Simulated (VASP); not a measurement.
**What goes wrong when Mn3Si is relaxed with a bad input**

Some relaxations of Mn3Si get a fault in the input on purpose. Which of them show, and how? The starting structure is a measured crystal structure from the Crystallography Open Database. The first relaxation on each setting starts from this cell expanded by 3 % in volume.

Calculated with VASP 6.6.1; Kohn-Sham DFT with plane waves and PAW; PBEsol.

### 1. Set-up

Symmetry: Fm-3m, No. 225, cubic system. The conventional cell has a = 5.722 Å, b = 5.722 Å, c = 5.722 Å, α = 90.00°, β = 90.00°, γ = 90.00°. Nearest to Mn lie 4 Mn at 2.48 Å and 4 Si at 2.48 Å. Mn has 8 Mn at 2.48 Å and 6 Si at 2.86 Å nearest. Nearest to Si lie 14 Mn at 2.48 to 2.86 Å. Farther neighbours are not listed.

Structure file:

```
Mn Si
1.0
     0.00000    2.86100    2.86100
     2.86100    0.00000    2.86100
     2.86100    2.86100    0.00000
Mn Si
3 1
Direct
  0.75000 0.75000 0.75000
  0.25000 0.25000 0.25000
  0.50000 0.50000 0.50000
  0.00000 0.00000 0.00000
```

### 2. Reference relaxation

This run starts from the cell of an earlier relaxation, which isn't shown; the restart sets up the plane waves anew.

Input file INCAR:

```
SYSTEM = Mn3Si
PREC = Accurate
ENCUT = 450
EDIFF = 1E-06
NELM = 100
ISMEAR = 1
SIGMA = 0.15
LREAL = .FALSE.
ALGO = Normal
GGA = PS
NBANDS = 29
ISPIN = 2
MAGMOM = 4 -4 4 0
LMAXMIX = 4
LORBIT = 11
LWAVE = .FALSE.
LCHARG = .FALSE.
KPAR = 4
IBRION = 2
NSW = 50
ISIF = 3
EDIFFG = -0.004
```

Input file POSCAR:

```
Mn3Si
1.0
    0.0000000000      2.7826019526      2.7826019526
    2.7826019526      0.0000000000      2.7826019526
    2.7826019526      2.7826019526      0.0000000000
Mn Si
3 1
Direct
    0.7500000000      0.7500000000      0.7500000000
    0.2500000000      0.2500000000      0.2500000000
    0.5000000000      0.5000000000      0.5000000000
    0.0000000000      0.0000000000      0.0000000000
```

Input file KPOINTS:

```
Automatic mesh
0
Gamma
12 12 12
0 0 0
```

PAW data sets: Mn_pv and Si (PBE family, release 64).

Launch:

```console
mpirun -np 4 vasp_std
```

Log:

```text
[banner, memory and clock lines left out]
running    4 mpi-ranks, on    1 nodes
 distrk:  each k-point on    1 cores,    4 groups
 distr:  one band on    1 cores,    1 groups

 POSCAR found type information on POSCAR MnSi
 POSCAR found :  2 types and       4 ions
|                                                                             |
|               ----> ADVICE to this user running VASP <----                  |
|                                                                             |
|     You enforced a specific xc type in the INCAR file but a different       |
|     [... a line on the potential file left out ...]
|     I HOPE YOU KNOW WHAT YOU ARE DOING!                                     |
|                                                                             |

 LDA part: xc-table for (Slater+PW92), standard interpolation
 POSCAR, INCAR and KPOINTS ok, starting setup
 FFT: planning ... GRIDC
 FFT: planning ... GRID_SOFT
 FFT: planning ... GRID
 WAVECAR not read
 entering main loop
       N       E                     dE             d eps       ncg     rms          rms(c)
DAV:   1     0.465168288800E+03    0.46517E+03   -0.22398E+04  8552   0.175E+03
DAV:   2    -0.109052511136E+02   -0.47607E+03   -0.46102E+03  8397   0.516E+02
DAV:   3    -0.377626170357E+02   -0.26857E+02   -0.25943E+02  9016   0.139E+02
DAV:   4    -0.383305389953E+02   -0.56792E+00   -0.56484E+00  9385   0.203E+01
DAV:   5    -0.383433018589E+02   -0.12763E-01   -0.12762E-01  9359   0.321E+00    0.347E+01
DAV:   6    -0.386501146048E+02   -0.30681E+00   -0.56892E+01  9341   0.686E+01    0.260E+01
DAV:   7    -0.434619394078E+02   -0.48118E+01   -0.60410E+01 10170   0.847E+01    0.349E+01
DAV:   8    -0.363878249722E+02    0.70741E+01   -0.30078E+01  9916   0.436E+01    0.688E+00
DAV:   9    -0.367849936765E+02   -0.39717E+00   -0.35318E+00  9996   0.177E+01    0.102E+01
DAV:  10    -0.363121892243E+02    0.47280E+00   -0.18062E+00  9700   0.161E+01    0.301E+00
DAV:  11    -0.362917675470E+02    0.20422E-01   -0.23011E-01  8828   0.457E+00    0.170E+00
DAV:  12    -0.363003978693E+02   -0.86303E-02   -0.40548E-02 10327   0.180E+00    0.103E+00
DAV:  13    -0.363080187566E+02   -0.76209E-02   -0.17922E-02  9857   0.108E+00    0.793E-01
DAV:  14    -0.363184554745E+02   -0.10437E-01   -0.26439E-02 10462   0.122E+00    0.639E-01
DAV:  15    -0.363264019806E+02   -0.79465E-02   -0.25269E-02 10957   0.114E+00    0.492E-01
DAV:  16    -0.363307075717E+02   -0.43056E-02   -0.36947E-02 10578   0.142E+00    0.410E-01
DAV:  17    -0.363302151563E+02    0.49242E-03   -0.96406E-03  9035   0.929E-01    0.275E-01
DAV:  18    -0.363313163260E+02   -0.11012E-02   -0.89310E-03 10303   0.789E-01    0.879E-02
DAV:  19    -0.363313810712E+02   -0.64745E-04   -0.29790E-04  8817   0.141E-01    0.209E-02
DAV:  20    -0.363313632191E+02    0.17852E-04   -0.15110E-04 10204   0.106E-01    0.459E-02
DAV:  21    -0.363313824420E+02   -0.19223E-04   -0.14289E-04  9825   0.104E-01    0.706E-03
DAV:  22    -0.363313832555E+02   -0.81350E-06   -0.54791E-06  7273   0.234E-02
   1 F= -.36331383E+02 E0= -.36331244E+02  d E =-.363314E+02  mag=     1.0591
 curvature:   0.00 expect dE= 0.000E+00 dE for cont linesearch  0.000E+00
 trial: gam= 0.00000 g(F)=  0.803E-46 g(S)=  0.627E-03 ort = 0.000E+00 (trialstep = 0.100E+01)
 search vector abs. value=  0.627E-03
 bond charge predicted
       N       E                     dE             d eps       ncg     rms          rms(c)
DAV:   1    -0.363525593156E+02   -0.21177E-01   -0.32363E-01  8525   0.661E+00    0.138E+00
DAV:   2    -0.363354788315E+02    0.17080E-01   -0.18795E-01  8755   0.420E+00    0.761E-01
DAV:   3    -0.363316303521E+02    0.38485E-02   -0.17115E-02  8720   0.132E+00    0.216E-01
DAV:   4    -0.363314342111E+02    0.19614E-03   -0.85597E-04  9004   0.210E-01    0.131E-01
DAV:   5    -0.363316522482E+02   -0.21804E-03   -0.16756E-03 10525   0.577E-01    0.257E-01
DAV:   6    -0.363313086822E+02    0.34357E-03   -0.11000E-03 10410   0.473E-01    0.290E-02
DAV:   7    -0.363313172952E+02   -0.86130E-05   -0.74242E-05  9647   0.105E-01    0.520E-02
DAV:   8    -0.363313060381E+02    0.11257E-04   -0.41485E-05 10135   0.905E-02    0.139E-02
DAV:   9    -0.363313051317E+02    0.90645E-06   -0.64622E-06  7964   0.272E-02
   2 F= -.36331305E+02 E0= -.36331150E+02  d E =0.781239E-04  mag=     1.0678
 trial-energy change:    0.000078  1 .order    0.000062   -0.000627    0.000750
 step:   0.4376(harm=  0.4551)  dis= 0.00000  next Energy=   -36.331519 (dE=-0.136E-03)
 bond charge predicted
       N       E                     dE             d eps       ncg     rms          rms(c)
DAV:   1    -0.363382825892E+02   -0.69766E-02   -0.10268E-01  8520   0.374E+00    0.772E-01
DAV:   2    -0.363328673655E+02    0.54152E-02   -0.59876E-02  8755   0.237E+00    0.433E-01
DAV:   3    -0.363316173335E+02    0.12500E-02   -0.55524E-03  8730   0.748E-01    0.117E-01
DAV:   4    -0.363315605489E+02    0.56785E-04   -0.28243E-04  9200   0.111E-01    0.724E-02
DAV:   5    -0.363316160915E+02   -0.55543E-04   -0.52418E-04 10013   0.270E-01    0.152E-01
DAV:   6    -0.363315203721E+02    0.95719E-04   -0.29627E-04 10151   0.209E-01    0.176E-02
DAV:   7    -0.363315230163E+02   -0.26442E-05   -0.25385E-05  9356   0.722E-02    0.253E-02
DAV:   8    -0.363315204671E+02    0.25492E-05   -0.12206E-05  8728   0.517E-02    0.751E-03
DAV:   9    -0.363315211621E+02   -0.69497E-06   -0.24695E-06  6490   0.164E-02
   3 F= -.36331521E+02 E0= -.36331374E+02  d E =-.137907E-03  mag=     1.0627
 curvature:  -0.23 expect dE=-0.225E-06 dE for cont linesearch -0.225E-06
 trial: gam= 0.00000 g(F)=  0.391E-46 g(S)=  0.988E-06 ort =-0.249E-04 (trialstep = 0.888E+00)
 search vector abs. value=  0.988E-06
 reached required accuracy - stopping structural energy minimisation
```

Run time: 73 s. Hardware: 4 MPI ranks of AMD EPYC 9R45, shared host; peak memory 0.92 GiB.

The logs omit lines about the potential files and the build; timing stands in the text.

OUTCAR, selected parts (step 2):

```text
ion  position               nearest neighbor table
   1  0.750  0.750  0.750-   3 2.41   3 2.41   3 2.41   4 2.41   4 2.41   4 2.41   4 2.41   3 2.41
                             2 2.78   2 2.78   2 2.78   2 2.78   2 2.78   2 2.78
   2  0.250  0.250  0.250-   4 2.41   4 2.41   4 2.41   3 2.41   3 2.41   3 2.41   4 2.41   3 2.41
                             1 2.78   1 2.78   1 2.78   1 2.78   1 2.78   1 2.78
   3  0.500  0.500  0.500-   2 2.41   2 2.41   2 2.41   1 2.41   1 2.41   1 2.41   2 2.41   1 2.41
                             4 2.78   4 2.78   4 2.78   4 2.78   4 2.78   4 2.78
   4  0.000  0.000  0.000-   1 2.41   1 2.41   1 2.41   2 2.41   2 2.41   2 2.41   2 2.41   1 2.41
                             3 2.78   3 2.78   3 2.78   3 2.78   3 2.78   3 2.78

  LATTYP: Found a face centered cubic cell.
 ALAT       =     5.5652039052

 Subroutine GETGRP returns: Found 48 space group operations
 (whereof 48 operations were pure point group operations)

The static configuration has the point symmetry O_h .

 Found     72 irreducible k-points:

   k-points           NKPTS =     72   k-points in BZ     NKDIM =     72   number of bands    NBANDS=     29

   dimension x,y,z NGX =    28 NGY =   28 NGZ =   28
   dimension x,y,z NGXF=    56 NGYF=   56 NGZF=   56

   ENCUT  =  450.0 eV  33.07 Ry    5.75 a.u.   6.81  6.81  6.81*2*pi/ulx,y,z

   NELECT =      43.0000    total number of electrons

 k-points in reciprocal lattice and weights: Automatic mesh
   0.00000000  0.00000000  0.00000000       0.001
   0.08333333  0.00000000  0.00000000       0.005
   0.16666667  0.00000000  0.00000000       0.005
   0.25000000  0.00000000  0.00000000       0.005
   0.33333333  0.00000000  0.00000000       0.005
   0.41666667  0.00000000  0.00000000       0.005
   0.50000000  0.00000000  0.00000000       0.002
   0.08333333  0.08333333  0.00000000       0.003
   0.16666667  0.08333333  0.00000000       0.014
[...]
-0.33333333  0.50000000  0.16666667       0.007
  -0.25000000  0.50000000  0.25000000       0.003

 average (electrostatic) potential at core
       1 -62.9524       2 -62.9523       3 -63.2228       4 -77.4119

 E-fermi :  11.2675

 spin component 1
 k-point     1 :       0.0000    0.0000    0.0000
  band No.  band energies     occupation
    ...
     14       7.3101      1.00000
     15       7.3101      1.00000
     16       8.5954      1.00000
     17       8.5954      1.00000
     18       8.5954      1.00000
     19      11.3231      0.20878
     20      11.3231      0.20878
     21      11.9998     -0.00000
     22      11.9998     -0.00000
     23      11.9998     -0.00000
    ...

 k-point     2 :       0.0833    0.0000    0.0000
  band No.  band energies     occupation
    ...
     14       7.5432      1.00000
     15       7.5432      1.00000
     16       8.5627      1.00000
     17       8.5887      1.00000
     18       8.5887      1.00000
     19      11.3062      0.28922
     20      11.3062      0.28922
     21      11.8560     -0.00000
     22      11.9085     -0.00000
     23      11.9085     -0.00000
    ...

 k-point     3 :       0.1667    0.0000    0.0000
  band No.  band energies     occupation
    ...
     16       8.4502      1.00000
     17       8.5807      1.00000
     18       8.5807      1.00000
     19      11.2511      0.59166
     20      11.2511      0.59166
     21      11.5623     -0.00892
     22      11.6881     -0.00027
     23      11.6881     -0.00027
     24      12.5943     -0.00000
     25      12.5943     -0.00000
    ...

 k-point     4 :       0.2500    0.0000    0.0000
  band No.  band energies     occupation
    ...
     16       8.3223      1.00000
     17       8.6545      1.00000
     18       8.6545      1.00000
     19      11.1236      1.02039
     20      11.1236      1.02039
     21      11.3124      0.25853
     22      11.4601     -0.03496
     23      11.4601     -0.03496
     24      12.4409     -0.00000
     25      12.4409     -0.00000
    ...

 k-point     5 :       0.3333    0.0000    0.0000
  band No.  band energies     occupation
    ...
     17       9.0005      1.00000
     18       9.0005      1.00000
     19      10.9011      1.00149
     20      10.9011      1.00149
     21      11.1038      1.03217
     22      11.3245      0.20249
     23      11.3245      0.20249
     24      12.2195     -0.00000
     25      12.2195     -0.00000
     26      13.0249     -0.00000
    ...

 k-point     6 :       0.4167    0.0000    0.0000
  band No.  band energies     occupation
    ...
     19      10.7063      1.00000
     20      10.7063      1.00000
     21      10.8308      1.00015
     22      11.2315      0.69681
     23      11.2315      0.69681
     24      12.0076     -0.00000
     25      12.0076     -0.00000
     26      12.3903     -0.00000
     27      16.2591      0.00000
     28      16.2591      0.00000
    ...

  Total        0.0052251      0.0052251      0.0052251      0.0000000     -0.0000000     -0.0000000
  in kB        0.1946810      0.1946810      0.1946810      0.0000000     -0.0000000     -0.0000000
  external PRESSURE =       0.1946810 kB  Pullay stress =       0.0000000 kB

  energy-cutoff  :      450.00
  volume of cell :       43.00
      direct lattice vectors                 reciprocal lattice vectors
     0.000000000  2.780669089  2.780669089    -0.179812838  0.179812838  0.179812838
     2.780669089 -0.000000000  2.780669089     0.179812838 -0.179812838  0.179812838
     2.780669089  2.780669089 -0.000000000     0.179812838  0.179812838 -0.179812838

 POSITION                                       TOTAL-FORCE (eV/Angst)
 -----------------------------------------------------------------------------------
      4.17100      4.17100      4.17100        -0.000000     -0.000000     -0.000000
      1.39033      1.39033      1.39033         0.000000      0.000000      0.000000
      2.78067      2.78067      2.78067         0.000000     -0.000000      0.000000
      0.00000      0.00000     -0.00000         0.000000     -0.000000      0.000000
 -----------------------------------------------------------------------------------
    total drift:                               -0.000000     -0.000000     -0.000000

  FREE ENERGIE OF THE ION-ELECTRON SYSTEM (eV)
  ---------------------------------------------------
  free  energy   TOTEN  =       -36.3315211621 eV

  energy  without entropy=      -36.3310805569  energy(sigma->0) =      -36.33137429

 reached required accuracy - stopping structural energy minimisation

 total charge
# of ion       s       p       d       tot
------------------------------------------
    1        0.366   6.408   5.304  12.078
    2        0.366   6.408   5.304  12.078
    3        0.406   6.409   5.145  11.960
    4        0.727   0.940   0.000   1.667
--------------------------------------------------
tot          1.865  20.165  15.753  37.783

 magnetization (x)
# of ion       s       p       d       tot
------------------------------------------
    1       -0.005  -0.014  -0.602  -0.621
    2       -0.005  -0.014  -0.602  -0.621
    3        0.020   0.024   2.195   2.238
    4        0.020   0.017   0.000   0.037
--------------------------------------------------
tot          0.029   0.012   0.992   1.033

[... 6 further parts left out ...]
```

The PAW data sets were made with PBE, which is usual practice but a small mismatch for other functionals. The run keeps the 24 symmetry operations of its start, so it cannot find a distortion of lower symmetry.

The reference relaxation ends at 10.750 Å³ an atom.

### 3. Relaxation with a functional's name that the tag doesn't take

A slip made on purpose: a functional's name that the tag doesn't take. Against step 2 the input has GGA = PBESOL (also changed: NELM).

INCAR, as its differences from that of step 2:

```diff
@@ -4,3 +4,3 @@
 EDIFF = 1E-06
-NELM = 100
+NELM = 60
 ISMEAR = 1
@@ -9,3 +9,3 @@
 ALGO = Normal
-GGA = PS
+GGA = PBESOL
 NBANDS = 29
```

Input file POSCAR:

```
Mn3Si
1.0
    0.0000000000      2.8893285750      2.8893285750
    2.8893285750      0.0000000000      2.8893285750
    2.8893285750      2.8893285750      0.0000000000
Mn Si
3 1
Direct
    0.7500000000      0.7500000000      0.7500000000
    0.2500000000      0.2500000000      0.2500000000
    0.5000000000      0.5000000000      0.5000000000
    0.0000000000      0.0000000000      0.0000000000
```

KPOINTS is that of step 2.

Launch:

```console
mpirun -np 4 vasp_std
```

Log:

```text
[banner, memory and clock lines left out]
running    4 mpi-ranks, on    1 nodes
[...]
|                                                                             |
|     EEEEEEE  RRRRRR   RRRRRR   OOOOOOO  RRRRRR      ###     ###     ###     |
|     E        R     R  R     R  O     O  R     R     ###     ###     ###     |
|     E        R     R  R     R  O     O  R     R     ###     ###     ###     |
|     EEEEE    RRRRRR   RRRRRR   O     O  RRRRRR       #       #       #      |
|     E        R   R    R   R    O     O  R   R                               |
|     E        R    R   R    R   O     O  R    R      ###     ###     ###     |
|     EEEEEEE  R     R  R     R  OOOOOOO  R     R     ###     ###     ###     |
|                                                                             |
|     Error: One of the selected functionals does not exist.                  |
|                                                                             |
|       ---->  I REFUSE TO CONTINUE WITH THIS SICK JOB ... BYE!!! <----       |
|                                                                             |

1
1
1
1
```

The job ended after 3.6 s (4 MPI ranks).

VASP stopped with this message: “Error: One of the selected functionals does not exist”.

### 4. Relaxation with too few electronic steps

A slip made on purpose: too few electronic steps. Against step 2 the input has NELM = 4 (also changed: NSW).

INCAR, as its differences from that of step 3:

```diff
@@ -4,3 +4,3 @@
 EDIFF = 1E-06
-NELM = 60
+NELM = 4
 ISMEAR = 1
@@ -9,3 +9,3 @@
 ALGO = Normal
-GGA = PBESOL
+GGA = PS
 NBANDS = 29
@@ -19,3 +19,3 @@
 IBRION = 2
-NSW = 50
+NSW = 30
 ISIF = 3
```

POSCAR is that of step 3.

KPOINTS is that of step 3.

Launch:

```console
mpirun -np 4 vasp_std
```

Log:

```text
[banner, memory and clock lines left out]
running    4 mpi-ranks, on    1 nodes
[...]
[... a notice as in an earlier step ...]

 LDA part: xc-table for (Slater+PW92), standard interpolation
 POSCAR, INCAR and KPOINTS ok, starting setup
[...]
entering main loop
       N       E                     dE             d eps       ncg     rms          rms(c)
DAV:   1     0.463505704135E+03    0.46351E+03   -0.22588E+04  8456   0.169E+03
DAV:   2    -0.114757234926E+02   -0.47498E+03   -0.46056E+03  8372   0.511E+02
DAV:   3    -0.378885326478E+02   -0.26413E+02   -0.25469E+02  9289   0.136E+02
DAV:   4    -0.384889928066E+02   -0.60046E+00   -0.59695E+00  9575   0.203E+01
|                                                                             |
|           W    W    AA    RRRRR   N    N  II  N    N   GGGG   !!!           |
|           W    W   A  A   R    R  NN   N  II  NN   N  G    G  !!!           |
|           W    W  A    A  R    R  N N  N  II  N N  N  G       !!!           |
[...]
|     EEEEE    RRRRRR   RRRRRR   O     O  RRRRRR       #       #       #      |
|     E        R   R    R   R    O     O  R   R                               |
|     E        R    R   R    R   O     O  R    R      ###     ###     ###     |
|     EEEEEEE  R     R  R     R  OOOOOOO  R     R     ###     ###     ###     |
|                                                                             |
|     Orbital orthonormalization failed in the inversion of matrix            |
|     LAPACK: Routine ZPOTRF failed! kpoint: 1 spin: 1                        |
|                                                                             |
|     Possible solutions for this issue are:                                  |
|     - Please check whether the atoms are too close to each other.           |
|     - Decreasing POTIM might help during relaxations or MDs.                |
|     - Deleting CHGCAR or WAVECAR if incompatible with the structure.        |
|     - Try calculating without symmetrizing (ISYM = 0 or ISYM = -1).         |
|     - As last resort: using a different PAW for some of the atoms.          |
|                                                                             |
|       ---->  I REFUSE TO CONTINUE WITH THIS SICK JOB ... BYE!!! <----       |
|                                                                             |

1
1
1
1
```

Run time: 13 s. Hardware: 4 MPI ranks.

VASP stopped with this message: “Orbital orthonormalization failed in the inversion of matrix LAPACK: Routine ZPOTRF failed! kpoint: 1 spin: 1”.

[end of part 1 of 2]

[Lines on the potential files, build, host, timing and source positions are cut from VASP's logs without a mark.]

[Logs are printed without paths, hosts, clocks, repeated set-up lines and the standing remarks that a program may print on its own settings, such as how far it seeks lower states.]

[Hosts, paths, dates, database ids (printed as entryN), source tags and the programs' standing remarks are cut or masked in the printed files.]
